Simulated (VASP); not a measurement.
The cell holds one Rh (fcc) (100) slab, with vacuum along c, ions free to move until forces fall under 0.03 eV/Å, no reconstruction beyond this cell, dipole correction on.

```yaml
crystal:
  lattice:
    - [2.67272, 0.00000, 0.00000]
    - [0.00000, 2.67272, 0.00000]
    - [0.00000, 0.00000, 26.25967]
  atoms:
    - { symbol: Rh, position: [0.00000, 0.50000, 0.32291] }
    - { symbol: Rh, position: [0.50000, 0.00000, 0.39162] }
    - { symbol: Rh, position: [0.00000, 0.50000, 0.46372] }
    - { symbol: Rh, position: [0.50000, 0.00000, 0.53628] }
    - { symbol: Rh, position: [0.00000, 0.50000, 0.60838] }
    - { symbol: Rh, position: [0.50000, 0.00000, 0.67709] }
```

Computed with PBEsol GGA, VASP's PBE PAW potentials (set 64) (plane waves; VASP). Numerical set-up: 400 eV cut-off, 10×10×1 Γ-centred mesh, first-order Methfessel-Paxton smearing of 0.10 eV, potentials Rh_pv.

```json
{
 "surface_energy": "2.74 J/m^2",
 "work_function": "5.24 eV",
 "band gap (on the k-mesh)": "none (metal, semimetal or under 0.01 eV)"
}
```

Measured: work function 5.30 eV (computed value off by -0.06 eV), as given by Abhirup Patra et al., Proceedings of the National Academy of Sciences (2017), arXiv:1702.08515.

The cell is a thin slab with vacuum, built from Rh (fcc): (100) face.
